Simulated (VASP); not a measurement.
# LuSi2Rh2: does spin-orbit coupling change the cell?

Aim: relax LuSi2Rh2 with and without spin-orbit coupling. The starting structure is a measured crystal structure from the Crystallography Open Database. The first relaxation on each setting starts from this cell expanded by 3 % in volume.

Program: VASP 6.6.1. Level of theory: Kohn-Sham DFT with plane waves and PAW; PBEsol and PBEsol + spin-orbit coupling. Results are calculated unless marked as measured.

### Step 1. The starting structure

The structure is tetragonal, space group I4/mmm (No. 139). The conventional cell has a = 4.005 Å, b = 4.005 Å, c = 9.830 Å, α = 90.00°, β = 90.00°, γ = 90.00°. Lu has 10 Si at 3.14 to 3.56 Å and 8 Rh at 3.17 Å nearest. Rh has 4 Si at 2.29 Å and 4 Rh at 2.83 Å and 4 Lu at 3.17 Å nearest. Nearest to Si lie 4 Rh at 2.29 Å and 5 Si at 2.71 to 3.59 Å and 5 Lu at 3.14 to 3.56 Å. Farther neighbours are not listed.

Coordinates:

```cif
data_structure
_symmetry_space_group_name_H-M 'P 1'
_symmetry_Int_Tables_number 1
_cell_length_a 4.0050
_cell_length_b 4.0050
_cell_length_c 5.6725
_cell_angle_alpha 110.672
_cell_angle_beta 110.672
_cell_angle_gamma 90.000
_cell_volume 78.84
loop_
_atom_site_label
_atom_site_type_symbol
_atom_site_fract_x
_atom_site_fract_y
_atom_site_fract_z
_atom_site_occupancy
Lu1 Lu 0.00000 0.00000 0.00000 1
Rh2 Rh 0.25000 0.75000 0.50000 1
Rh3 Rh 0.75000 0.25000 0.50000 1
Si4 Si 0.36200 0.36200 0.72400 1
Si5 Si 0.63800 0.63800 0.27600 1
```

### Step 2. Relaxation without spin-orbit coupling

This run starts from the cell of an earlier relaxation, which isn't shown; the restart sets up the plane waves anew.

File INCAR:

```
SYSTEM = LuSi2Rh2
PREC = Accurate
ENCUT = 450
EDIFF = 1E-06
NELM = 100
ISMEAR = 1
SIGMA = 0.15
LREAL = .FALSE.
ALGO = Normal
GGA = PS
NBANDS = 29
LASPH = .TRUE.
LORBIT = 11
LWAVE = .FALSE.
LCHARG = .FALSE.
KPAR = 8
IBRION = 2
NSW = 50
ISIF = 3
EDIFFG = -0.006
```

File POSCAR:

```
LuSi2Rh2
1.0
   -3.9888976744      0.0000000000      0.0000000000
    0.0000000000      3.9888976744      0.0000000000
    1.9944488372     -1.9944488372     -4.9015522280
Lu Rh Si
1 2 2
Direct
    0.0000000000      0.0000000000      0.0000000000
    0.2500000000      0.7500000000      0.5000000000
    0.7500000000      0.2500000000      0.5000000000
    0.3794171997      0.3794171997      0.7588343994
    0.6205828003      0.6205828003      0.2411656006
```

File KPOINTS:

```
Automatic mesh
0
Gamma
6 6 6
0 0 0
```

PAW data sets: Lu_3, Rh_pv and Si (PBE family, release 64).

Launch:

```console
$ mpirun -np 8 vasp_std
```

The log of the run:

```text
[banner, memory and clock lines left out]
running    8 mpi-ranks, on    1 nodes
 distrk:  each k-point on    1 cores,    8 groups
 distr:  one band on    1 cores,    1 groups

 POSCAR found type information on POSCAR LuRhSi
 POSCAR found :  3 types and       5 ions
|                                                                             |
|           W    W    AA    RRRRR   N    N  II  N    N   GGGG   !!!           |
|           W    W   A  A   R    R  NN   N  II  NN   N  G    G  !!!           |
|           W    W  A    A  R    R  N N  N  II  N N  N  G       !!!           |
|           W WW W  AAAAAA  RRRRR   N  N N  II  N  N N  G  GGG   !            |
|           WW  WW  A    A  R   R   N   NN  II  N   NN  G    G                |
|           W    W  A    A  R    R  N    N  II  N    N   GGGG   !!!           |
|                                                                             |
|     For optimal performance we recommend to set                             |
|       NCORE = 2 up to number-of-cores-per-socket                            |
|     NCORE specifies how many cores store one orbital (NPAR=cpu/NCORE).      |
|     This setting can greatly improve the performance of VASP for DFT.       |
|     The default, NCORE=1 might be grossly inefficient on modern             |
|     multi-core architectures or massively parallel machines. Do your        |
|     Unfortunately you need to use the default for GW and RPA                |
|     calculations (for HF NCORE is supported but not extensively tested      |
|     yet).                                                                   |
|                                                                             |

|                                                                             |
|               ----> ADVICE to this user running VASP <----                  |
|                                                                             |
|     You enforced a specific xc type in the INCAR file but a different       |
|     [... a line on the potential file left out ...]
|     I HOPE YOU KNOW WHAT YOU ARE DOING!                                     |
|                                                                             |

 LDA part: xc-table for (Slater+PW92), standard interpolation
 POSCAR, INCAR and KPOINTS ok, starting setup
 FFT: planning ... GRIDC
 FFT: planning ... GRID_SOFT
 FFT: planning ... GRID
 WAVECAR not read
 entering main loop
       N       E                     dE             d eps       ncg     rms          rms(c)
DAV:   1     0.350373721813E+03    0.35037E+03   -0.23924E+04  2818   0.163E+03
DAV:   2    -0.245456293706E+02   -0.37492E+03   -0.36212E+03  2784   0.663E+02
DAV:   3    -0.399534658991E+02   -0.15408E+02   -0.14792E+02  2878   0.113E+02
DAV:   4    -0.402261988215E+02   -0.27273E+00   -0.27068E+00  2702   0.111E+01
DAV:   5    -0.402305881261E+02   -0.43893E-02   -0.43623E-02  2407   0.115E+00    0.299E+01
DAV:   6    -0.390346578573E+02    0.11959E+01   -0.14479E+01  2359   0.274E+01    0.135E+01
DAV:   7    -0.385752399915E+02    0.45942E+00   -0.53701E+00  2720   0.197E+01    0.109E+01
DAV:   8    -0.384076005136E+02    0.16764E+00   -0.68414E-01  2504   0.656E+00    0.237E+00
DAV:   9    -0.384068014861E+02    0.79903E-03   -0.57228E-02  2750   0.159E+00    0.650E-01
DAV:  10    -0.384046275248E+02    0.21740E-02   -0.19051E-02  2504   0.106E+00    0.173E-01
DAV:  11    -0.384045159700E+02    0.11155E-03   -0.12065E-03  2488   0.300E-01    0.674E-02
DAV:  12    -0.384045078718E+02    0.80982E-05   -0.10183E-04  2952   0.113E-01    0.154E-02
DAV:  13    -0.384045051890E+02    0.26827E-05   -0.12045E-05  2129   0.291E-02    0.489E-03
DAV:  14    -0.384045052449E+02   -0.55897E-07   -0.41559E-07  1255   0.858E-03
   1 F= -.38404505E+02 E0= -.38404457E+02  d E =-.384045E+02
 curvature:   0.00 expect dE= 0.000E+00 dE for cont linesearch  0.000E+00
 trial: gam= 0.00000 g(F)=  0.148E-05 g(S)=  0.310E-05 ort = 0.000E+00 (trialstep = 0.100E+01)
 search vector abs. value=  0.458E-05
 reached required accuracy - stopping structural energy minimisation
```

It took 8.4 s on 8 MPI ranks of Intel Xeon 6975P-C (Granite Rapids), shared host; peak memory 1.6 GiB; 49 s of CPU time.

Lines that name or quote the potential files are left out of all logs, and their timing lines are given in words.

From OUTCAR (step 2):

```text
ion  position               nearest neighbor table
   1  0.000  0.000  0.000-   5 3.06   5 3.06   5 3.06   4 3.06   5 3.06   4 3.06   4 3.06   4 3.06
                             3 3.16   3 3.16   2 3.16   2 3.16   3 3.16   2 3.16   3 3.16   2 3.16
   2  0.250  0.750  0.500-   4 2.36   4 2.36   5 2.36   5 2.36   3 2.82   3 2.82   3 2.82   3 2.82
                             1 3.16   1 3.16   1 3.16   1 3.16
   3  0.750  0.250  0.500-   4 2.36   4 2.36   5 2.36   5 2.36   2 2.82   2 2.82   2 2.82   2 2.82
                             1 3.16   1 3.16   1 3.16   1 3.16
   4  0.379  0.379  0.759-   2 2.36   3 2.36   2 2.36   3 2.36   5 2.36   1 3.06   1 3.06   1 3.06
                             1 3.06
   5  0.621  0.621  0.241-   2 2.36   3 2.36   2 2.36   3 2.36   4 2.36   1 3.06   1 3.06   1 3.06
                             1 3.06

  LATTYP: Found a body centered tetragonal cell.
 ALAT       =     3.9888976744
 C/A-ratio  =     2.4575973756

 Subroutine GETGRP returns: Found 16 space group operations
 (whereof 16 operations were pure point group operations)

The static configuration has the point symmetry D_4h.

 Found     30 irreducible k-points:

   k-points           NKPTS =     30   k-points in BZ     NKDIM =     30   number of bands    NBANDS=     29

   dimension x,y,z NGX =    28 NGY =   28 NGZ =   40
   dimension x,y,z NGXF=    56 NGYF=   56 NGZF=   80

   ENCUT  =  450.0 eV  33.07 Ry    5.75 a.u.   6.90  6.90  9.78*2*pi/ulx,y,z

   NELECT =      47.0000    total number of electrons

 k-points in reciprocal lattice and weights: Automatic mesh
   0.00000000  0.00000000  0.00000000       0.005
   0.16666667  0.00000000  0.00000000       0.037
   0.33333333  0.00000000  0.00000000       0.037
   0.50000000  0.00000000  0.00000000       0.019
   0.16666667  0.16666667  0.00000000       0.037
   0.33333333  0.16666667  0.00000000       0.074
   0.50000000  0.16666667  0.00000000       0.074
  -0.33333333  0.16666667 -0.00000000       0.074
  -0.16666667  0.16666667  0.00000000       0.019
[...]
0.16666667  0.16666667  0.33333333       0.019
   0.00000000  0.00000000  0.50000000       0.005

 average (electrostatic) potential at core
       1 -26.1976       2 -73.5886       3 -73.5886       4 -80.0263       5 -80.0263

 E-fermi :   8.9060

 k-point     1 :       0.0000    0.0000    0.0000
  band No.  band energies     occupation
    ...
     20       7.0119      2.00000
     21       7.6827      2.00000
     22       8.1547      2.00000
     23       8.1547      2.00000
     24       8.4989      2.00084
     25       9.0210      0.03780
     26      11.1260     -0.00000
     27      11.1260     -0.00000
     28      11.9926      0.00000
     29      12.3627      0.00000

 k-point     2 :       0.1667    0.0000    0.0000
  band No.  band energies     occupation
    ...
     20       7.1952      2.00000
     21       7.3933      2.00000
     22       7.4986      2.00000
     23       7.8052      2.00000
     24       8.4918      2.00067
     25       9.5229     -0.00000
     26      10.3191     -0.00000
     27      10.9932     -0.00000
     28      12.9985      0.00000
     29      13.4044      0.00000

 k-point     3 :       0.3333    0.0000    0.0000
  band No.  band energies     occupation
    ...
     19       6.5728      2.00000
     20       6.5832      2.00000
     21       6.6359      2.00000
     22       6.7876      2.00000
     23       7.6056      2.00000
     24       9.1140     -0.06449
     25       9.3712     -0.00010
     26      11.0937     -0.00000
     27      11.6137     -0.00000
     28      13.1748      0.00000
    ...

  Total        0.0024395      0.0024395      0.0175998      0.0000000      0.0000000      0.0000000
  in kB        0.0501160      0.0501160      0.3615581      0.0000000      0.0000000      0.0000000
  external PRESSURE =       0.1539300 kB  Pullay stress =       0.0000000 kB

  energy-cutoff  :      450.00
  volume of cell :       77.99
      direct lattice vectors                 reciprocal lattice vectors
    -3.988897674  0.000000000  0.000000000    -0.250695827  0.000000000 -0.102008502
     0.000000000  3.988897674  0.000000000     0.000000000  0.250695827 -0.102008502
     1.994448837 -1.994448837 -4.901552228     0.000000000  0.000000000 -0.204017004

 POSITION                                       TOTAL-FORCE (eV/Angst)
 -----------------------------------------------------------------------------------
      0.00000      0.00000      0.00000        -0.000000      0.000000      0.000000
      0.00000      1.99445     -2.45078         0.000000     -0.000000      0.000000
     -1.99445      0.00000     -2.45078        -0.000000      0.000000     -0.000000
      0.00000      0.00000     -3.71947        -0.000000      0.000000     -0.003913
     -1.99445      1.99445     -1.18209         0.000000     -0.000000      0.003913
 -----------------------------------------------------------------------------------
    total drift:                               -0.000000      0.000000     -0.000000

  FREE ENERGIE OF THE ION-ELECTRON SYSTEM (eV)
  ---------------------------------------------------
  free  energy   TOTEN  =       -38.4045052449 eV

  energy  without entropy=      -38.4043609969  energy(sigma->0) =      -38.40445716

 reached required accuracy - stopping structural energy minimisation

 total charge
# of ion       s       p       d       tot
------------------------------------------
    1        0.345   6.573   0.997   7.915
    2        0.401   6.363   7.284  14.048
    3        0.401   6.363   7.284  14.048
    4        0.751   0.926   0.000   1.676
    5        0.751   0.926   0.000   1.676
--------------------------------------------------
tot          2.649  21.149  15.565  39.363

[... 3 further parts left out ...]
```

CONTCAR:

```
LuSi2Rh2
   1.00000000000000
    -3.9888976744000000    0.0000000000000000    0.0000000000000000
     0.0000000000000000    3.9888976744000000    0.0000000000000000
     1.9944488372000000   -1.9944488372000000   -4.9015522279999999
  Lu              Rh              Si
     1     2     2
Direct
     0.0000000000000000    0.0000000000000000    0.0000000000000000
     0.2500000000000000    0.7500000000000000    0.5000000000000000
     0.7500000000000000    0.2500000000000000    0.5000000000000000
     0.3794171997000007    0.3794171997000007    0.7588343994000013
     0.6205828002999993    0.6205828002999993    0.2411656005999987
```

The data set Lu_3 holds the 4f electrons frozen in the core, so no f bands or f moments appear. This run has no spin polarisation. Its electron count is odd, so without a moment it is a metal by construction. The run shows no gap at this level; if that holds and bands cross the Fermi level widely, this k-mesh is coarse for it. The PAW data sets were made with PBE, which is usual practice but a small mismatch for other functionals. The run keeps the 16 symmetry operations of its start, so it cannot find a distortion of lower symmetry.

Without spin-orbit coupling the relaxed cell holds 15.598 Å³ an atom, with a = 3.989 Å and c = 9.803 Å.

### Step 3. Relaxation with spin-orbit coupling

Against step 2 the input has LNONCOLLINEAR = .TRUE., MAGMOM = 0 0 0 0 0 0 0 0 0 0 0 0 0 0 0, GGA_COMPAT = .FALSE. and LSORBIT = .TRUE. (also changed: NBANDS and LMAXMIX). This run starts from the cell of an earlier relaxation, which isn't shown; the restart sets up the plane waves anew.

Edit INCAR of step 2 so:

```diff
@@ -10,4 +10,9 @@
 GGA = PS
-NBANDS = 29
+LNONCOLLINEAR = .TRUE.
+MAGMOM = 0 0 0 0 0 0 0 0 0 0 0 0 0 0 0
+NBANDS = 58
+GGA_COMPAT = .FALSE.
 LASPH = .TRUE.
+LSORBIT = .TRUE.
+LMAXMIX = 4
 LORBIT = 11
```

File POSCAR:

```
LuSi2Rh2
1.0
   -3.9892777061      0.0000000000      0.0000000000
    0.0000000000      3.9892777061      0.0000000000
    1.9946388531     -1.9946388531     -4.9040254534
Lu Rh Si
1 2 2
Direct
    0.0000000000      0.0000000000      0.0000000000
    0.2500000000      0.7500000000      0.5000000000
    0.7500000000      0.2500000000      0.5000000000
    0.3794926283      0.3794926283      0.7589852566
    0.6205073717      0.6205073717      0.2410147434
```

KPOINTS is that of step 2.

Launch:

```console
$ mpirun -np 8 vasp_ncl
```

The log of the run:

```text
[banner, memory and clock lines left out]
running    8 mpi-ranks, on    1 nodes
[...]
[... a notice as in an earlier step ...]

 [... a notice as in an earlier step ...]

 LDA part: xc-table for (Slater+PW92), standard interpolation
 POSCAR, INCAR and KPOINTS ok, starting setup
[...]
entering main loop
       N       E                     dE             d eps       ncg     rms          rms(c)
DAV:   1     0.405433798989E+03    0.40543E+03   -0.23260E+04  6804   0.166E+03
DAV:   2    -0.161487141833E+02   -0.42158E+03   -0.40828E+03  6548   0.726E+02
DAV:   3    -0.400164756475E+02   -0.23868E+02   -0.22302E+02  6890   0.182E+02
DAV:   4    -0.408456858647E+02   -0.82921E+00   -0.80504E+00  6144   0.291E+01
[...]
DAV:  12    -0.390330753137E+02    0.34904E-04   -0.19727E-04  5228   0.118E-01    0.671E-02
DAV:  13    -0.390330743412E+02    0.97247E-06   -0.25794E-05  5978   0.465E-02    0.144E-02
DAV:  14    -0.390330742298E+02    0.11146E-06   -0.65271E-07  2612   0.139E-02
[...]
DAV:   5    -0.390330341179E+02    0.54695E-05   -0.26983E-05  5370   0.508E-02    0.193E-02
DAV:   6    -0.390330350168E+02   -0.89887E-06   -0.56398E-07  2794   0.139E-02
   2 F= -.39033035E+02 E0= -.39032894E+02  d E =0.392130E-04  mag=     0.0000     0.0000     0.0000
 trial-energy change:    0.000039  1 .order    0.000036   -0.000104    0.000176
 step:   0.3710(harm=  0.3710)  dis= 0.00005  next Energy=   -39.033093 (dE=-0.193E-04)
[...]
N       E                     dE             d eps       ncg     rms          rms(c)
DAV:   1    -0.390342855965E+02   -0.12515E-02   -0.16621E-02  4940   0.145E+00    0.287E-01
DAV:   2    -0.390337174960E+02    0.56810E-03   -0.11749E-02  5506   0.947E-01    0.167E-01
DAV:   3    -0.390331094516E+02    0.60804E-03   -0.20349E-03  5622   0.451E-01    0.328E-02
DAV:   4    -0.390330983476E+02    0.11104E-04   -0.15506E-04  6084   0.973E-02    0.226E-02
DAV:   5    -0.390330937059E+02    0.46416E-05   -0.13595E-05  5156   0.347E-02    0.128E-02
DAV:   6    -0.390330932039E+02    0.50207E-06   -0.28592E-07  2458   0.812E-03
   3 F= -.39033093E+02 E0= -.39032951E+02  d E =-.189741E-04  mag=     0.0000     0.0000     0.0000
[...]
reached required accuracy - stopping structural energy minimisation
```

Elapsed: 69 s, on 8 MPI ranks; peak memory 3.4 GiB; 7.2 min of CPU time.

From OUTCAR (step 3):

```text
  Total        0.0138903      0.0138903      0.0081583      0.0000000      0.0000000     -0.0000000
  in kB        0.2853369      0.2853369      0.1675888      0.0000000      0.0000000     -0.0000000
  external PRESSURE =       0.2460875 kB  Pullay stress =       0.0000000 kB

 POSITION                                       TOTAL-FORCE (eV/Angst)
 -----------------------------------------------------------------------------------
      1.99422     -1.99422     -4.90294         0.000000     -0.000000      0.000000
      0.00000      1.99422     -2.45147        -0.000000      0.000000      0.000000
     -1.99422     -0.00000     -2.45147         0.000000     -0.000000     -0.000000
      0.00000     -0.00000     -3.72121         0.000000     -0.000000     -0.003546
     -1.99422      1.99422     -1.18173        -0.000000      0.000000      0.003546
 -----------------------------------------------------------------------------------
    total drift:                               -0.000000      0.000000      0.000000

  FREE ENERGIE OF THE ION-ELECTRON SYSTEM (eV)
  ---------------------------------------------------
  free  energy   TOTEN  =       -39.0330932039 eV

  energy  without entropy=      -39.0326679423  energy(sigma->0) =      -39.03295145

 magnetization (x)
# of ion       s       p       d       tot
------------------------------------------
    1        0.000  -0.000   0.000  -0.000
    2        0.000   0.000  -0.000  -0.000
    3        0.000   0.000  -0.000  -0.000
    4        0.000   0.000   0.000   0.000
    5        0.000   0.000   0.000   0.000
--------------------------------------------------
tot          0.000   0.000  -0.000  -0.000

 magnetization (y)
# of ion       s       p       d       tot
------------------------------------------
    1        0.000   0.000   0.000   0.000
    2        0.000   0.000   0.000   0.000
    3        0.000   0.000   0.000   0.000
    4        0.000  -0.000   0.000  -0.000
    5        0.000  -0.000   0.000  -0.000
--------------------------------------------------
tot          0.000   0.000   0.000   0.000

 magnetization (z)
# of ion       s       p       d       tot
------------------------------------------
    1        0.000   0.000   0.000   0.000
    2        0.000   0.000   0.000   0.000
    3        0.000   0.000   0.000   0.000
    4        0.000   0.000   0.000   0.000
    5        0.000   0.000   0.000   0.000
--------------------------------------------------
tot          0.000   0.000   0.000   0.000

[... 1 part as in an earlier step ...]

[... 3 further parts left out ...]
[key lines of the parts left out:]
E-fermi :   8.9063
```

With spin-orbit coupling the relaxed cell holds 15.599 Å³ an atom, with a = 3.988 Å and c = 9.806 Å.

### Step 4. All runs side by side

| run | volume (Å³/atom) | a (Å) | c (Å) | pressure left (GPa) | core minutes |
| --- | --- | --- | --- | --- | --- |
| without spin-orbit coupling | 15.598 | 3.9889 | 9.8031 | 0.015 | 8.59 |
| with spin-orbit coupling | 15.599 | 3.9884 | 9.8059 | 0.025 | 49.2 |

Core minutes are wall time times ranks, summed over the relaxations behind a row (those for a bulk modulus apart), on shared hosts.

### Step 5. Results

| Property | Result |
| --- | --- |
| volume without spin-orbit coupling | 15.598 Å³/atom |
| volume with spin-orbit coupling | 15.599 Å³/atom |

What this shows: The run with spin-orbit coupling gives a volume +0.01 % from the one without (a -0.01 % and c +0.03 %). The relaxations stop with 0.015 and 0.025 GPa left; at a bulk modulus of 50 GPa, to name a scale, that difference alone shifts the volume by 0.02 %. The change found is no larger, so no effect on the volume is resolved. The k mesh isn't tested here. GGA_COMPAT also differs between the two, which alone can make a change this small. Further runs on this material are not shown.

[Lines on the potential files, build, host, timing and source positions are cut from VASP's logs without a mark.]

[Logs are printed without paths, hosts, clocks, repeated set-up lines and the standing remarks that a program may print on its own settings, such as how far it seeks lower states.]

[Hosts, paths, dates, database ids (printed as entryN), source tags and the programs' standing remarks are cut or masked in the printed files.]
